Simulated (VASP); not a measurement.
# LaZn (Pm-3m) in VASP: further runs

Aim: see how the results for LaZn move with the level of theory and the settings. Levels: PBEsol+D3(BJ), LDA, PBEsol. Tasks: single point, relaxation of cell and atoms.

Program: VASP 6.6.1. These are calculated values, not measurements. Logs are shortened: lines on timing, memory, paths and dates and some standing lists are left out, and cuts for length are marked.

## Step 1: The crystal as given

Symmetry: Pm-3m, No. 221, cubic system. The conventional cell has a = 3.603 Å, b = 3.603 Å, c = 3.603 Å, α = 90.00°, β = 90.00°, γ = 90.00°. Around La (site symmetry m-3m) lie 8 Zn at 3.12 Å. Zn (site symmetry m-3m) is surrounded by 8 La at 3.12 Å.

## Step 2: Single point, PBEsol+D3(BJ)

Input file INCAR:

```
PREC     = Accurate       # precision mode
ENCUT    = 520            # plane-wave cutoff, eV
EDIFF    = 1E-6           # SCF threshold, eV
ISMEAR   = 0              # smearing method
SIGMA    = 0.05           # smearing width, eV
LREAL    = False          # projectors in reciprocal space
LASPH    = True           # aspherical terms in the spheres
NELM     = 80             # most SCF steps
ALGO     = Normal         # electronic algorithm
ISIF     = 2              # what is computed and relaxed
LWAVE    = False          # write WAVECAR
LCHARG   = False          # write CHGCAR
GGA      = PS             # functional
IVDW     = 12             # dispersion correction
NBANDS   = 18             # bands
```

Input file KPOINTS:

```
regular mesh
0
Gamma
  5 5 5
```

Input file POSCAR:

```
LaZn
1.0
    3.6033570409      0.0000000000      0.0000000000
    0.0000000000      3.6033570409      0.0000000000
    0.0000000000      0.0000000000      3.6033570409
La Zn
1 1
Direct
    0.5000000000      0.5000000000      0.5000000000
    0.0000000000      0.0000000000      0.0000000000
```

Potentials or basis: VASP PAW PBE potentials, release 64 (La, Zn).

Launch:

```
cat potpaw_PBE.64/La/POTCAR potpaw_PBE.64/Zn/POTCAR > POTCAR
mpirun -np 1 vasp_std > vasp.out
```

OUTCAR:

```text
PREC = Accurate
   ENCUT = 520
   EDIFF = 1E-6
   ISMEAR = 0
   LREAL = False
   LASPH = True
   NELM = 80
   ISIF = 2
   GGA = PS
   IVDW = 12
 IVDW          = 12

 ion  position               nearest neighbor table
   1  0.500  0.500  0.500-   2 3.12   2 3.12   2 3.12   2 3.12   2 3.12   2 3.12   2 3.12   2 3.12

   2  0.000  0.000  0.000-   1 3.12   1 3.12   1 3.12   1 3.12   1 3.12   1 3.12   1 3.12   1 3.12

  LATTYP: Found a simple cubic cell.
 ALAT       =     3.6033570409

  Lattice vectors:

 A1 = (   3.6033570409,   0.0000000000,   0.0000000000)
 A2 = (   0.0000000000,   3.6033570409,   0.0000000000)
 A3 = (   0.0000000000,   0.0000000000,   3.6033570409)

Analysis of symmetry for initial positions (statically):
=====================================================================
 Subroutine PRICEL returns:
 Original cell was already a primitive cell.

 Routine SETGRP: Setting up the symmetry group for a
 simple cubic supercell.

 Subroutine GETGRP returns: Found 48 space group operations
[... 9 lines left out ...]

 Routine SETGRP: Setting up the symmetry group for a
 simple cubic supercell.

 Subroutine GETGRP returns: Found 48 space group operations
[... 11 lines left out ...]
                                     Primitive cell

  volume of cell :      46.7866

  direct lattice vectors                    reciprocal lattice vectors
     3.603357041  0.000000000  0.000000000     0.277518988  0.000000000  0.000000000
     0.000000000  3.603357041  0.000000000     0.000000000  0.277518988  0.000000000
     0.000000000  0.000000000  3.603357041     0.000000000  0.000000000  0.277518988

  length of vectors
     3.603357041  3.603357041  3.603357041     0.277518988  0.277518988  0.277518988

  position of ions in fractional coordinates (direct lattice)
     0.500000000  0.500000000  0.500000000
     0.000000000  0.000000000  0.000000000

  ion indices of the primitive-cell ions
   primitive index   ion index
                 1           1
                 2           2

----------------------------------------------------------------------------------------

 KPOINTS: regular mesh

Automatic generation of k-mesh.
 Grid dimensions read from file:
 generate k-points for:    5    5    5

 Generating k-lattice:

  Cartesian coordinates                     Fractional coordinates (reciprocal lattice)
     0.055503798  0.000000000  0.000000000     0.200000000  0.000000000  0.000000000
     0.000000000  0.055503798  0.000000000     0.000000000  0.200000000  0.000000000
[... 41 lines left out ...]
   ENCUT  =  520.0 eV  38.22 Ry    6.18 a.u.   6.70  6.70  6.70*2*pi/ulx,y,z
   NELM   =     80;   NELMIN=  2; NELMDL= -5     # of ELM steps
   EDIFF  = 0.1E-05   stopping-criterion for ELM
   LREAL  =      F    real-space projection
   EDIFFG = 0.1E-04   stopping-criterion for IOM
   NSW    =      0    number of steps for IOM
   IBRION =     -1    ionic relax: 0-MD 1-quasi-New 2-CG
   NFREE  =      0    steps in history (QN), initial steepest desc. (CG)
   ISIF   =      2    stress and relaxation
   ISYM   =      2    0-nonsym 1-usesym 2-fastsym
   POTIM  = 0.5000    time-step for ionic-motion
   TEBEG  =    0.0;   TEEND  =   0.0 temperature during run
   PSTRESS=    0.0 pullay stress
   NELECT =      23.0000    total number of electrons
   NUPDOWN=      -1.0000    fix difference up-down
   EMIN   =  10.00;   EMAX   =-10.00  energy-range for DOS
   EFERMI =   0.00;   METHOD = LEGACY
   ISMEAR =     0;   SIGMA  =   0.05  broadening in eV -4-tet -1-fermi 0-gaus
   EFERMI_NEDOS =   21; number of points for ismear=-14 and -15
   IALGO  =     38    algorithm
   IMIX   =      4    mixing-type and parameters
     AMIX     =   0.40;   BMIX     =  1.00
     AMIX_MAG =   1.60;   BMIX_MAG =  1.00
  volume/ion in A,a.u.               =      23.39       157.87
  Fermi-wavevector in a.u.,A,eV,Ry     =   1.292043  2.441606 22.713211  1.669374
  Thomas-Fermi vector in A             =   2.423775
   LORBIT       =      0    0 simple, 1 ext, 2 COOP (PROOUT), +10 PAW based schemes
   GGA     = PS    functional components
   LHFCALC =     F    Hartree Fock is set to
   AEXX    =    0.0000 exact exchange contribution
   IVDW    =    12    specifies the selected vdW correction
   LEPSILON=     F    determine dielectric tensor
   LRPA    =     F    only Hartree local field effects (RPA)
 non-spin polarized calculation
 Gauss-broadening in eV      SIGMA  =   0.05
  energy-cutoff  :      520.00
  volume of cell :       46.79
 maximum number of plane-waves:      1280
 NGX is ok and might be reduce to    28
   NGX = 13   NGY = 13   NGZ = 13

 number of electron      22.9999972 magnetization

 Free energy of the ion-electron system (eV)
  ---------------------------------------------------
  ext. energy  EPLUGINS =         0.00000000
  ---------------------------------------------------
  free energy    TOTEN  =        -7.50139299 eV

  energy without entropy =       -7.49976056  energy(sigma->0) =       -7.50057678

 E-fermi :   7.2016     XC(G=0): -10.8058

 val. band max:        7.0885674073   @ k =   0.4000   0.0000   0.0000
 cond. band min:       7.2507216138   @ k =   0.2000   0.2000   0.2000
 fundamental gap:      0.1621542065
 Fermi energy:         7.2016186839

 k-point     1 :       0.0000    0.0000    0.0000
  band No.  band energies     occupation
      1     -25.3996      2.00000
      2      -8.6397      2.00000
      3      -8.6397      2.00000
      4      -8.6397      2.00000
      5      -0.1084      2.00000
      6      -0.1084      2.00000
[... 187 lines left out ...]
      5       0.0488      2.00000
      6       0.1033      2.00000
[... 10 lines left out ...]
     17       9.7407      0.00000
     18       9.7879      0.00000

------------------------ aborting loop because EDIFF is reached ----------------------------------------

 Edisp (eV)   -0.96012

 E8    (eV) :    -0.7054

  FORCE on cell =-STRESS in cart. coord.  units (eV):
  Direction    XX          YY          ZZ          XY          YZ          ZX
  --------------------------------------------------------------------------------------
  -------------------------------------------------------------------------------------
  Total      -0.00337    -0.00337    -0.00337    -0.00000     0.00000    -0.00000
  in kB      -0.11557    -0.11557    -0.11557    -0.00000     0.00000    -0.00000
  external pressure =       -0.12 kB  Pullay stress =        0.00 kB

 VOLUME and BASIS-vectors are now :
 -----------------------------------------------------------------------------
  energy-cutoff  :      520.00
  volume of cell :       46.79
      direct lattice vectors                 reciprocal lattice vectors
     3.603357041  0.000000000  0.000000000     0.277518988  0.000000000  0.000000000
     0.000000000  3.603357041  0.000000000     0.000000000  0.277518988  0.000000000
     0.000000000  0.000000000  3.603357041     0.000000000  0.000000000  0.277518988

 POSITION                                       TOTAL-FORCE (eV/Angst)
 -----------------------------------------------------------------------------------
      1.80168      1.80168      1.80168         0.000000      0.000000      0.000000
      0.00000      0.00000      0.00000         0.000000      0.000000      0.000000
 -----------------------------------------------------------------------------------
    total drift:                               -0.000000      0.000000      0.000000

  FREE ENERGIE OF THE ION-ELECTRON SYSTEM (eV)
  ---------------------------------------------------
  free  energy   TOTEN  =        -8.4615116901 eV

  energy  without entropy=       -8.4598792596  energy(sigma->0) =       -8.46069547
```

OSZICAR:

```text
N       E                     dE             d eps       ncg     rms          rms(c)
DAV:   1     0.170875325211E+03    0.17088E+03   -0.95182E+03   360   0.197E+03
DAV:   2     0.131473141873E+02   -0.15773E+03   -0.15377E+03   440   0.287E+02
DAV:   3    -0.678132865360E+01   -0.19929E+02   -0.19053E+02   516   0.116E+02
DAV:   4    -0.788145997602E+01   -0.11001E+01   -0.10533E+01   628   0.207E+01
DAV:   5    -0.792678943771E+01   -0.45329E-01   -0.45292E-01   550   0.401E+00    0.432E+00
DAV:   6    -0.753910529909E+01    0.38768E+00   -0.34949E+00   490   0.272E+01    0.269E+00
DAV:   7    -0.751228994951E+01    0.26815E-01   -0.36865E-01   456   0.728E+00    0.125E+00
DAV:   8    -0.750212954290E+01    0.10160E-01   -0.28619E-02   608   0.167E+00    0.275E-01
DAV:   9    -0.750131447356E+01    0.81507E-03   -0.29888E-03   592   0.630E-01    0.536E-02
DAV:  10    -0.750137944487E+01   -0.64971E-04   -0.52942E-04   592   0.201E-01    0.240E-02
DAV:  11    -0.750138108574E+01   -0.16409E-05   -0.51713E-05   576   0.709E-02    0.192E-02
DAV:  12    -0.750139208254E+01   -0.10997E-04   -0.81419E-05   480   0.621E-02    0.936E-03
DAV:  13    -0.750139282099E+01   -0.73844E-06   -0.38969E-05   672   0.493E-02    0.337E-03
DAV:  14    -0.750139299371E+01   -0.17273E-06   -0.96381E-07   344   0.823E-03
   1 F= -.84615117E+01 E0= -.84606955E+01  d E =-.163243E-02
```

stdout:

```text
POSCAR found type information on POSCAR LaZn
 POSCAR found :  2 types and       2 ions
 scaLAPACK will be used
 -----------------------------------------------------------------------------
|                                                                             |
|                                                                             |
|     You enforced a specific xc type in the INCAR file but a different       |
|     I HOPE YOU KNOW WHAT YOU ARE DOING!                                     |
|                                                                             |
 -----------------------------------------------------------------------------

 LDA part: xc-table for (Slater+PW92), standard interpolation
 POSCAR, INCAR and KPOINTS ok, starting setup
 FFT: planning ... GRIDC
 FFT: planning ... GRID_SOFT
 FFT: planning ... GRID
 WAVECAR not read
 entering main loop
```

Wall time 17 s (1 thread of Intel Xeon Platinum 8488C (Sapphire Rapids), shared host); peak memory 0.17 GiB.

Results:

- Free energy: -8.4615 eV
- Pressure: 0.0 GPa
- Band gap on the k mesh: none (metal or under the smearing width)
- Dispersion energy per atom: -0.480 eV

Levels at points of the mesh, in eV from the Fermi level:
| k point | band 9 | band 10 | band 11 | band 12 | band 13 | band 14 | band 15 | band 16 |
| --- | --- | --- | --- | --- | --- | --- | --- | --- |
| (0.00, 0.00, 0.00) | -7.11 | -6.37 | -0.57 | -0.57 | 2.01 | 2.01 | 2.01 | 2.19 |

Caveat: the PAW data sets were made with another functional, which shifts forces and pressure a little; pairwise dispersion overbinds metals, which lowers pressure and volume. Spin-orbit coupling is left out, which matters for the levels of La.

## Step 3: Single point, LDA

This run uses another cell than the first one, of 23.87 Å³/atom, 1.020 times its volume.

Input file INCAR:

```
SYSTEM = LaZn
  PREC = Accurate
  ENCUT = 520
  EDIFF = 1E-7
  ISMEAR = 0
  SIGMA = 0.05
  LREAL = .FALSE.
  LASPH = .TRUE.
  NELM = 100
  ALGO = Normal
  ISIF = 2
  LWAVE = .FALSE.
  LCHARG = .TRUE.
  GGA = CA
  LELF = .TRUE.
  LVHAR = .TRUE.
  NBANDS = 18
```

Input file KPOINTS:

```
regular mesh
0
G
  5 5 5
  0 0 0
```

Input file POSCAR:

```
LaZn
1.0
    3.6277789333      0.0000000000      0.0000000000
    0.0000000000      3.6277789333      0.0000000000
    0.0000000000      0.0000000000      3.6277789333
La Zn
1 1
Direct
    0.5000000000      0.5000000000      0.5000000000
    0.0000000000      0.0000000000      0.0000000000
```

Potentials or basis: VASP PAW LDA potentials, release 64 (La, Zn).

Launch:

```
cat potpaw_LDA.64/La/POTCAR potpaw_LDA.64/Zn/POTCAR > POTCAR
mpirun -np 1 vasp_std > vasp.out
```

It took 8.5 s on 1 thread of Intel Xeon Platinum 8488C (Sapphire Rapids), shared host; peak memory 0.15 GiB.

The run converged. Its results:

| Item | Value |
| --- | --- |
| Free energy | -8.0391 eV |
| Pressure | 0.1 GPa |
| Band gap on the k mesh | none (metal or under the smearing width) |

Levels at points of the mesh, in eV from the Fermi level:
```tsv
k point	band 10	band 11	band 12	band 13	band 14	band 15
(0.00, 0.00, 0.00)	-6.29	-0.51	-0.51	1.80	1.80	1.80
```

## Step 4: Single point, PBEsol

This run uses another cell than the first one, of 24.77 Å³/atom, 1.059 times its volume.

Input file INCAR:

```
PREC     = Accurate       # precision mode
ENCUT    = 520            # plane-wave cutoff, eV
EDIFF    = 1E-7           # SCF threshold, eV
ISMEAR   = 0              # smearing method
SIGMA    = 0.05           # smearing width, eV
LREAL    = F              # projectors in reciprocal space
LASPH    = T              # aspherical terms in the spheres
NELM     = 80             # most SCF steps
ALGO     = Normal         # electronic algorithm
ISIF     = 2              # what is computed and relaxed
LWAVE    = F              # write WAVECAR
LCHARG   = F              # write CHGCAR
GGA      = PS             # functional
NBANDS   = 18             # bands
```

Input file KPOINTS:

```
Automatic mesh
0
Gamma
  5 5 5
```

Input file POSCAR:

```
LaZn
1.0
    3.6726830951      0.0000000000      0.0000000000
    0.0000000000      3.6726830951      0.0000000000
    0.0000000000      0.0000000000      3.6726830951
La Zn
1 1
Direct
    0.5000000000      0.5000000000      0.5000000000
    0.0000000000      0.0000000000      0.0000000000
```

Potentials or basis: VASP PAW PBE potentials, release 64 (La, Zn).

Launch:

```
cat potpaw_PBE.64/La/POTCAR potpaw_PBE.64/Zn/POTCAR > POTCAR
mpirun -np 1 vasp_std > vasp.out
```

Wall time 13 s (1 thread of Intel Xeon Platinum 8488C (Sapphire Rapids), shared host); peak memory 0.16 GiB.

The run converged. Its results:

- Free energy: -7.5300 eV
- Pressure: 0.0 GPa
- Band gap on the k mesh: none (metal or under the smearing width)

Levels at points of the mesh, in eV from the Fermi level:
```tsv
k point	band 10	band 11	band 12	band 13	band 14	band 15
(0.00, 0.00, 0.00)	-6.24	-0.50	-0.50	1.90	1.90	1.90
```

Caveat: the PAW data sets were made with another functional, which shifts forces and pressure a little.

## Step 5: Relaxation of cell and atoms, PBEsol+D3(BJ)

This run uses another cell than the first one, of 26.37 Å³/atom, 1.127 times its volume.

Input file INCAR:

```
ALGO = Normal
EDIFF = 1E-6
EDIFFG = -0.001
ENCUT = 600
GGA = PS
IBRION = 2
ISIF = 3
ISMEAR = 0
IVDW = 12
LASPH = True
LCHARG = False
LREAL = False
LWAVE = False
NELM = 100
NSW = 60
PREC = Accurate
SIGMA = 0.05
```

Input file KPOINTS:

```
k-points
0
Gamma
  5 5 5
```

Input file POSCAR:

```
LaZn
1.0
    3.7500000000      0.0000000000      0.0000000000
    0.0000000000      3.7500000000      0.0000000000
    0.0000000000      0.0000000000      3.7500000000
La Zn
1 1
Direct
    0.5000000000      0.5000000000      0.5000000000
    0.0000000000      0.0000000000      0.0000000000
```

Potentials or basis: VASP PAW PBE potentials, release 64 (La, Zn).

Launch:

```
cat potpaw_PBE.64/La/POTCAR potpaw_PBE.64/Zn/POTCAR > POTCAR
mpirun -np 1 vasp_std > vasp.out
```

OUTCAR:

```text
EDIFF = 1E-6
   EDIFFG = -0.001
   ENCUT = 600
   GGA = PS
   IBRION = 2
   ISIF = 3
   ISMEAR = 0
   IVDW = 12
   LASPH = True
   LREAL = False
   NELM = 100
   NSW = 60
   PREC = Accurate
 IVDW          = 12

 ion  position               nearest neighbor table
   1  0.500  0.500  0.500-   2 3.25   2 3.25   2 3.25   2 3.25   2 3.25   2 3.25   2 3.25   2 3.25

   2  0.000  0.000  0.000-   1 3.25   1 3.25   1 3.25   1 3.25   1 3.25   1 3.25   1 3.25   1 3.25

  LATTYP: Found a simple cubic cell.
 ALAT       =     3.7500000000

  Lattice vectors:

 A1 = (   3.7500000000,   0.0000000000,   0.0000000000)
 A2 = (   0.0000000000,   3.7500000000,   0.0000000000)
 A3 = (   0.0000000000,   0.0000000000,   3.7500000000)

Analysis of symmetry for initial positions (statically):
=====================================================================
 Subroutine PRICEL returns:
[... 359 lines left out ...]
--------------------------------------- Ionic step       17  -------------------------------------------

 number of electron      22.9999987 magnetization

 Free energy of the ion-electron system (eV)
  ---------------------------------------------------
  ext. energy  EPLUGINS =         0.00000000
  ---------------------------------------------------
  free energy    TOTEN  =        -7.50286588 eV

  energy without entropy =       -7.50123257  energy(sigma->0) =       -7.50204923

 E-fermi :   7.1949     XC(G=0): -10.8027

 val. band max:        7.0828804923   @ k =   0.4000   0.0000   0.0000
 cond. band min:       7.2440273478   @ k =   0.2000   0.2000   0.2000
 fundamental gap:      0.1611468556
 Fermi energy:         7.1949398730

 k-point     1 :       0.0000    0.0000    0.0000
  band No.  band energies     occupation
      1     -25.4070      2.00000
      2      -8.6481      2.00000
      3      -8.6481      2.00000
      4      -8.6481      2.00000
      5      -0.1159      2.00000
      6      -0.1159      2.00000
      7       0.0835      2.00000
      8       0.0835      2.00000
      9       0.0835      2.00000
     10       0.8230      2.00000
     11       6.6212      2.00000
     12       6.6212      2.00000
     13       9.2088      0.00000
     14       9.2088      0.00000
[... 194 lines left out ...]
  FREE ENERGIE OF THE ION-ELECTRON SYSTEM (eV)
  ---------------------------------------------------
  free  energy   TOTEN  =        -8.4623018507 eV

  energy  without entropy=       -8.4606685452  energy(sigma->0) =       -8.46148520

 reached required accuracy - stopping structural energy minimisation
```

Run time: 97 s. Hardware: 1 thread of Intel Xeon Platinum 8488C (Sapphire Rapids), shared host; peak memory 0.19 GiB.

What came out:

```
Free energy                            : -8.4623 eV
Relaxed volume                         : 23.41 Å³/atom
Relaxed cell                           : a = 3.604 Å, b = 3.604 Å, c = 3.604 Å, α = 90.00°, β = 90.00°, γ = 90.00°
Space group after relaxing (to 0.05 Å) : Pm-3m (No. 221)
Energy gained by relaxing              : 58.2 meV/atom
Ionic steps                            : 17
Pressure after relaxing                : 0.0 GPa
Band gap on the k mesh                 : none (metal or under the smearing width)
Dispersion energy per atom             : -0.480 eV
```

The path:
```tsv
step	energy change (eV)	largest force (eV/Å)	pressure (GPa)	volume (Å³)
1	0.0000	0.0000	-5.67	52.73
2	-0.1131	0.0000	1.25	45.93
3	-0.1164	0.0000	0.01	46.81
4	-0.1163	0.0000	-0.16	46.92
5	-0.1163	0.0000	-0.14	46.92
6	-0.1163	0.0000	-0.11	46.91
7	-0.1163	0.0000	-0.12	46.91
8	-0.1163	0.0000	-0.12	46.91
9	-0.1164	0.0000	-0.11	46.91
10	-0.1164	0.0000	-0.09	46.91
11	-0.1164	0.0000	-0.11	46.90
12	-0.1164	0.0000	-0.09	46.89
13	-0.1164	0.0000	-0.04	46.87
14	-0.1164	0.0000	-0.02	46.83
15	-0.1164	0.0000	0.08	46.75
16	-0.1164	0.0000	0.01	46.81
17	-0.1164	0.0000	0.01	46.82
```

Final structure:
```
La Zn
1.0
     3.60417    0.00000    0.00000
     0.00000    3.60417    0.00000
     0.00000    0.00000    3.60417
La Zn
1 1
Direct
  0.50000 0.50000 0.50000
  0.00000 0.00000 0.00000
```

Levels at points of the mesh, in eV from the Fermi level:
```csv
k point,band 9,band 10,band 11,band 12,band 13,band 14,band 15
"(0.00, 0.00, 0.00)",-7.11,-6.37,-0.57,-0.57,2.01,2.01,2.01
```

Caveat: the PAW data sets were made with another functional, which shifts forces and pressure a little; the volume moved by -11 % from the deposited cell, more than functionals usually miss; pairwise dispersion overbinds metals, which lowers pressure and volume.

(Continued in part 2 of 2.)
